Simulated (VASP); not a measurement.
# MnO in VASP: notebook

The runs below take MnO through single point, with PBE.

Everything below comes from runs of VASP 6.6.1. Logs are shortened: lines on timing, memory, paths and dates and some standing lists are left out, and cuts for length are marked.

## Step 1: The cell of the first run

The cell holds a wire or tube with vacuum around it, 2 atoms: a = 9.000 Å, b = 9.300 Å, c = 3.628 Å, α = 90.00°, β = 90.00°, γ = 90.00°.

## Step 2: Single point, PBE, collinear spin, ferromagnetic start

File INCAR:

```
PREC = Accurate ; ENCUT = 520
EDIFF = 1E-6 ; ISMEAR = 0
SIGMA = 0.05 ; LREAL = F
LASPH = T ; NELM = 150
ALGO = Normal ; ISIF = 2
LWAVE = F ; LCHARG = F
ISPIN = 2 ; MAGMOM = 4.44 0.5
LORBIT = 11 ; LMAXMIX = 4
GGA = PE ; NBANDS = 20
```

File KPOINTS:

```
Automatic mesh
0
Gamma
  1 1 16
```

File POSCAR:

```
MnO
1.0
    9.0000000000      0.0000000000      0.0000000000
    0.0000000000      9.3000000000      0.0000000000
    0.0000000000      0.0000000000      3.6281894008
Mn O
1 1
Direct
    0.5000000000      0.5000000000      0.0000000000
    0.5000000000      0.5000000000      0.5000000000
```

Potentials or basis: VASP PAW PBE potentials, release 64 (Mn_pv, O).

On the command line:

```console
$ cat potpaw_PBE.64/Mn_pv/POTCAR potpaw_PBE.64/O/POTCAR > POTCAR
$ mpirun -np 1 vasp_std > vasp.out
```

OUTCAR:

```text
PREC = Accurate
   ENCUT = 520
   EDIFF = 1E-6
   ISMEAR = 0
   LREAL = F
   LASPH = T
   NELM = 150
   ISIF = 2
   ISPIN = 2
   LORBIT = 11
   GGA = PE

 ion  position               nearest neighbor table
   1  0.500  0.500  0.000-   2 1.81   2 1.81
   2  0.500  0.500  0.500-   1 1.81   1 1.81

  LATTYP: Found a simple orthorhombic cell.
 ALAT       =     3.6281894008
 B/A-ratio  =     2.4805761237
 C/A-ratio  =     2.5632619945

  Lattice vectors:

 A1 = (   0.0000000000,   0.0000000000,   3.6281894008)
 A2 = (   9.0000000000,   0.0000000000,   0.0000000000)
 A3 = (   0.0000000000,   9.3000000000,   0.0000000000)

Analysis of symmetry for initial positions (statically):
=====================================================================
 Subroutine PRICEL returns:
 Original cell was already a primitive cell.

 Routine SETGRP: Setting up the symmetry group for a
 simple orthorhombic supercell.

 Subroutine GETGRP returns: Found  8 space group operations
 (whereof  8 operations were pure point group operations)
 out of a pool of  8 trial point group operations.

The static configuration has the point symmetry D_2h.

Analysis of symmetry for dynamics (positions and initial velocities):
=====================================================================
 Subroutine PRICEL returns:
 Original cell was already a primitive cell.

 Routine SETGRP: Setting up the symmetry group for a
 simple orthorhombic supercell.

 Subroutine GETGRP returns: Found  8 space group operations
 (whereof  8 operations were pure point group operations)
 out of a pool of  8 trial point group operations.

The dynamic configuration has the point symmetry D_2h.

Analysis of structural, dynamic, and magnetic symmetry:
=====================================================================
 Subroutine PRICEL returns:
 Original cell was already a primitive cell.

 Routine SETGRP: Setting up the symmetry group for a
 simple orthorhombic supercell.

 Subroutine GETGRP returns: Found  8 space group operations
 (whereof  8 operations were pure point group operations)
 out of a pool of  8 trial point group operations.

The overall configuration has the point symmetry D_2h.

 Subroutine INISYM returns: Found  8 space group operations
 (whereof  8 operations are pure point group operations),
 and found     1 'primitive' translations

----------------------------------------------------------------------------------------
[... 99 lines left out ...]
  Fermi-wavevector in a.u.,A,eV,Ry     =   0.649912  1.228155  5.746896  0.422385
  Thomas-Fermi vector in A             =   1.719020
   LORBIT       =     11    0 simple, 1 ext, 2 COOP (PROOUT), +10 PAW based schemes
   GGA     = PE    functional components
   LHFCALC =     F    Hartree Fock is set to
   AEXX    =    0.0000 exact exchange contribution
   IVDW    =     0    specifies the selected vdW correction
   LEPSILON=     F    determine dielectric tensor
   LRPA    =     F    only Hartree local field effects (RPA)
 spin polarized calculation
 Gauss-broadening in eV      SIGMA  =   0.05
  energy-cutoff  :      520.00
  volume of cell :      303.68
 maximum number of plane-waves:      8195
 NGX is ok and might be reduce to    70
   NGX = 33   NGY = 35   NGZ = 13

 number of electron      18.9999990 magnetization       5.0000021

 Free energy of the ion-electron system (eV)
  ---------------------------------------------------
  ext. energy  EPLUGINS =         0.00000000
  ---------------------------------------------------
  free energy    TOTEN  =       -15.15363563 eV

  energy without entropy =      -15.15363563  energy(sigma->0) =      -15.15363563

 E-fermi :  -2.7913     XC(G=0):  -1.9949

 val. band max:       -3.0233378236   @ k =   0.0000   0.0000   0.5000
 cond. band min:      -2.5067788912   @ k =   0.0000   0.0000   0.0000
 fundamental gap:      0.5165589325
 Fermi energy:        -2.7912734238

 spin component 1

 k-point     1 :       0.0000    0.0000    0.0000
  band No.  band energies     occupation
      1     -53.8872      1.00000
      2     -53.8872      1.00000
      3     -53.4794      1.00000
      4     -21.2495      1.00000
      5      -6.5522      1.00000
      6      -6.2210      1.00000
[... 183 lines left out ...]
      6      -7.9112      1.00000
[... 12 lines left out ...]
     19       4.0681      0.00000
     20       4.2028      0.00000
 Fermi energy:        -2.7912734238

 spin component 2

 k-point     1 :       0.0000    0.0000    0.0000
  band No.  band energies     occupation
      1     -49.2643      1.00000
      2     -49.2642      1.00000
      3     -49.2200      1.00000
      4     -20.9067      1.00000
      5      -6.3407      1.00000
      6      -5.6676      1.00000
[... 196 lines left out ...]
     19       4.6330      0.00000
     20       4.8522      0.00000

------------------------ aborting loop because EDIFF is reached ----------------------------------------

  FORCE on cell =-STRESS in cart. coord.  units (eV):
  Direction    XX          YY          ZZ          XY          YZ          ZX
  --------------------------------------------------------------------------------------
  -------------------------------------------------------------------------------------
  Total       -0.0312233     -0.0273647      0.3417863      0.0000000      0.0000000     -0.0000000
  in kB       -0.1647302     -0.1443731      1.8032244      0.0000000      0.0000000     -0.0000000
  external PRESSURE =       0.4980403 kB  Pullay stress =       0.0000000 kB

 VOLUME and BASIS-vectors are now :
 -----------------------------------------------------------------------------
  energy-cutoff  :      520.00
  volume of cell :      303.68
      direct lattice vectors                 reciprocal lattice vectors
     9.000000000  0.000000000  0.000000000     0.111111111  0.000000000  0.000000000
     0.000000000  9.300000000  0.000000000     0.000000000  0.107526882  0.000000000
     0.000000000  0.000000000  3.628189401     0.000000000  0.000000000  0.275619569

 POSITION                                       TOTAL-FORCE (eV/Angst)
 -----------------------------------------------------------------------------------
      4.50000      4.65000      0.00000         0.000000      0.000000      0.000000
      4.50000      4.65000      1.81409         0.000000      0.000000      0.000000
 -----------------------------------------------------------------------------------
    total drift:                                0.000000      0.000000      0.000000

  FREE ENERGIE OF THE ION-ELECTRON SYSTEM (eV)
  ---------------------------------------------------
  free  energy   TOTEN  =       -15.1536356332 eV

  energy  without entropy=      -15.1536356332  energy(sigma->0) =      -15.15363563

 total charge

# of ion       s       p       d       tot
------------------------------------------
    1        0.308   6.244   4.924  11.477
    2        1.554   3.462   0.000   5.016
--------------------------------------------------
tot          1.862   9.706   4.924  16.493

 magnetization (x)

# of ion       s       p       d       tot
------------------------------------------
    1        0.143   0.030   4.080   4.252
    2       -0.003   0.128   0.000   0.125
--------------------------------------------------
tot          0.140   0.158   4.080   4.377
```

It took 1.7 min on 1 thread of Intel Xeon Platinum 8488C (Sapphire Rapids), shared host; peak memory 0.49 GiB.

Results:

| Quantity | Value |
| --- | --- |
| Free energy | -15.1536 eV |
| Band gap on the k mesh | 0.52 eV (least direct gap 1.13 eV) |
| Net moment | 5.00 μB per cell |
| Site moments | Mn +4.25; O +0.12 μB |
| Valence electrons inside the program's atomic spheres | Mn 11.48; O 5.02 |

Caveat: only a ferromagnetic start was run, and an antiferromagnetic order may lie lower in energy.

## Step 3: Single point, PBE, collinear spin, ferromagnetic start

File INCAR:

```
ALGO = Normal
EDIFF = 1E-6
ENCUT = 520
GGA = PE
ISIF = 2
ISMEAR = 0
ISPIN = 2
LASPH = T
LCHARG = F
LMAXMIX = 4
LORBIT = 11
LREAL = F
LWAVE = F
MAGMOM = 4.44 0.5
NBANDS = 20
NELM = 150
PREC = Accurate
SIGMA = 0.05
```

File KPOINTS:

```
k-points
0
Gamma
  1 1 16
```

File POSCAR:

```
MnO
1.0
    9.0000000000      0.0000000000      0.0000000000
    0.0000000000      9.3000000000      0.0000000000
    0.0000000000      0.0000000000      3.6281969217
Mn O
1 1
Direct
    0.5000000000      0.5000000000     -0.0174999413
    0.5000000000      0.5000000000      0.4824999413
```

Potentials or basis: VASP PAW PBE potentials, release 64 (Mn_pv, O).

On the command line:

```console
$ cat potpaw_PBE.64/Mn_pv/POTCAR potpaw_PBE.64/O/POTCAR > POTCAR
$ mpirun -np 1 vasp_std > vasp.out
```

Wall time 90 s (1 thread of Intel Xeon Platinum 8488C (Sapphire Rapids), shared host); peak memory 0.48 GiB.

It converged, with:

```
Free energy                                           : -15.1536 eV
Band gap on the k mesh                                : 0.52 eV (least direct gap 1.13 eV)
Net moment                                            : 5.00 μB per cell
Site moments                                          : Mn +4.25; O +0.12 μB
Valence electrons inside the program's atomic spheres : Mn 11.48; O 5.02
```

Levels at points of the mesh, in eV from the valence-band top:
Spin up:
| k point | band 8 | band 9 | band 10 | band 11 | band 12 | band 13 | band 14 | band 15 | band 16 | band 17 |
| --- | --- | --- | --- | --- | --- | --- | --- | --- | --- | --- |
| (0.00, 0.00, 0.00) | -3.11 | -3.11 | -2.85 | -2.85 | -2.46 | 1.87 | 3.43 | 3.49 | 4.01 | 4.29 |
| (0.00, 0.00, 0.50) | -3.16 | -3.16 | -1.55 | 0.00 | 0.00 | 4.08 | 4.09 | 5.19 | 5.32 | 6.99 |
Spin down:
```tsv
k point	band 4	band 5	band 6	band 7	band 8	band 9	band 10	band 11
(0.00, 0.00, 0.00)	-17.88	-3.32	-2.64	-2.64	0.52	1.03	1.03	1.19
(0.00, 0.00, 0.50)	-17.19	-6.12	-3.41	-3.41	1.13	1.13	1.36	3.16
```

Caveat: only a ferromagnetic start was run, and an antiferromagnetic order may lie lower in energy.

## Step 4: Single point, PBE, collinear spin, ferromagnetic start

This run uses another cell than the first one.

File INCAR:

```
SYSTEM = MnO
PREC     = Accurate       ! precision mode
ENCUT    = 520            ! plane-wave cutoff, eV
EDIFF    = 1E-6           ! SCF threshold, eV
ISMEAR   = 0              ! smearing method
SIGMA    = 0.05           ! smearing width, eV
LREAL    = .FALSE.        ! projectors in reciprocal space
LASPH    = .TRUE.         ! aspherical terms in the spheres
NELM     = 150            ! most SCF steps
ALGO     = Normal         ! electronic algorithm
ISIF     = 2              ! what is computed and relaxed
LWAVE    = .FALSE.        ! write WAVECAR
LCHARG   = .TRUE.         ! write CHGCAR
ISPIN    = 2              ! spin polarisation
MAGMOM   = 4.44 0.5       ! initial moments
LORBIT   = 11             ! projections on sites
LMAXMIX  = 4              ! l up to which the mixer works
GGA      = PE             ! functional
LELF     = .TRUE.         ! ELF
LVHAR    = .TRUE.       
NBANDS   = 20             ! bands
```

File KPOINTS:

```
regular mesh
0
G
  1 1 16
  0 0 0
```

File POSCAR:

```
MnO
1.0
    9.0000000000      0.0000000000      0.0000000000
    0.0000000000      9.3000000000      0.0000000000
    0.0000000000      0.0000000000      3.9983954491
Mn O
1 1
Direct
    0.5000000000      0.5000000000      0.0000000000
    0.5000000000      0.5000000000      0.5000000000
```

Potentials or basis: VASP PAW PBE potentials, release 64 (Mn_pv, O).

On the command line:

```console
$ cat potpaw_PBE.64/Mn_pv/POTCAR potpaw_PBE.64/O/POTCAR > POTCAR
$ mpirun -np 1 vasp_std > vasp.out
```

OUTCAR:

```text
SYSTEM = MnO
   PREC = Accurate
   ENCUT = 520
   EDIFF = 1E-6
   ISMEAR = 0
   LREAL = .FALSE.
   LASPH = .TRUE.
   NELM = 150
   ISIF = 2
   ISPIN = 2
   LORBIT = 11
   GGA = PE

 ion  position               nearest neighbor table
   1  0.500  0.500  0.000-   2 2.00   2 2.00
   2  0.500  0.500  0.500-   1 2.00   1 2.00

  LATTYP: Found a simple orthorhombic cell.
 ALAT       =     3.9983954491
 B/A-ratio  =     2.2509029221
 C/A-ratio  =     2.3259330195

  Lattice vectors:

 A1 = (   0.0000000000,   0.0000000000,   3.9983954491)
 A2 = (   9.0000000000,   0.0000000000,   0.0000000000)
 A3 = (   0.0000000000,   9.3000000000,   0.0000000000)

Analysis of symmetry for initial positions (statically):
=====================================================================
 Subroutine PRICEL returns:
 Original cell was already a primitive cell.

 Routine SETGRP: Setting up the symmetry group for a
 simple orthorhombic supercell.

[... 388 lines left out ...]
      3     -49.4551      1.00000
      4     -20.0124      1.00000
      5      -6.1675      1.00000
      6      -5.0574      1.00000
[... 196 lines left out ...]
     19       3.9101      0.00000
     20       3.9580      0.00000

------------------------ aborting loop because EDIFF is reached ----------------------------------------

  FORCE on cell =-STRESS in cart. coord.  units (eV):
  Direction    XX          YY          ZZ          XY          YZ          ZX
  --------------------------------------------------------------------------------------
  -------------------------------------------------------------------------------------
  Total       -0.0238661     -0.0224166    -10.9307165      0.0000000      0.0000000     -0.0000000
  in kB       -0.1142564     -0.1073171    -52.3296716      0.0000000      0.0000000     -0.0000000
  external PRESSURE =     -17.5170817 kB  Pullay stress =       0.0000000 kB

 VOLUME and BASIS-vectors are now :
 -----------------------------------------------------------------------------
  energy-cutoff  :      520.00
  volume of cell :      334.67
      direct lattice vectors                 reciprocal lattice vectors
     9.000000000  0.000000000  0.000000000     0.111111111  0.000000000  0.000000000
     0.000000000  9.300000000  0.000000000     0.000000000  0.107526882  0.000000000
     0.000000000  0.000000000  3.998395449     0.000000000  0.000000000  0.250100325

 POSITION                                       TOTAL-FORCE (eV/Angst)
 -----------------------------------------------------------------------------------
      4.50000      4.65000      0.00000         0.000000      0.000000      0.000000
      4.50000      4.65000      1.99920         0.000000      0.000000      0.000000
 -----------------------------------------------------------------------------------
    total drift:                                0.000000      0.000000      0.000000

  FREE ENERGIE OF THE ION-ELECTRON SYSTEM (eV)
  ---------------------------------------------------
  free  energy   TOTEN  =       -14.5758122572 eV

  energy  without entropy=      -14.5758122572  energy(sigma->0) =      -14.57581226

 total charge

# of ion       s       p       d       tot
------------------------------------------
    1        0.242   6.137   4.862  11.241
    2        1.548   3.353   0.000   4.902
--------------------------------------------------
tot          1.791   9.491   4.862  16.143

 magnetization (x)

# of ion       s       p       d       tot
------------------------------------------
    1        0.114   0.020   4.210   4.344
    2       -0.001   0.118   0.000   0.117
--------------------------------------------------
tot          0.114   0.138   4.210   4.462
```

Run time: 1.8 min. Hardware: 1 thread of Intel Xeon Platinum 8488C (Sapphire Rapids), shared host; peak memory 0.52 GiB.

What came out:

* Free energy: -14.5758 eV
* Band gap on the k mesh: 1.21 eV (least direct gap 1.46 eV)
* Net moment: 5.00 μB per cell
* Site moments: Mn +4.34; O +0.12 μB
* Valence electrons inside the program's atomic spheres: Mn 11.24; O 4.90

Levels at points of the mesh, in eV from the valence-band top:
Spin up:
| k point | band 8 | band 9 | band 10 | band 11 | band 12 | band 13 | band 14 | band 15 | band 16 | band 17 |
| --- | --- | --- | --- | --- | --- | --- | --- | --- | --- | --- |
| (0.00, 0.00, 0.00) | -2.48 | -2.48 | -2.15 | -1.68 | -1.68 | 1.67 | 4.06 | 4.11 | 4.43 | 5.06 |
| (0.00, 0.00, 0.50) | -2.90 | -2.90 | -1.42 | 0.00 | 0.00 | 4.34 | 4.35 | 4.99 | 5.49 | 7.02 |
Spin down:
```tsv
k point	band 4	band 5	band 6	band 7	band 8	band 9	band 10	band 11
(0.00, 0.00, 0.00)	-16.23	-2.38	-1.27	-1.27	1.21	1.41	1.41	1.61
(0.00, 0.00, 0.50)	-15.92	-4.27	-1.78	-1.78	1.46	1.46	1.67	2.90
```

Caveat: only a ferromagnetic start was run, and an antiferromagnetic order may lie lower in energy.
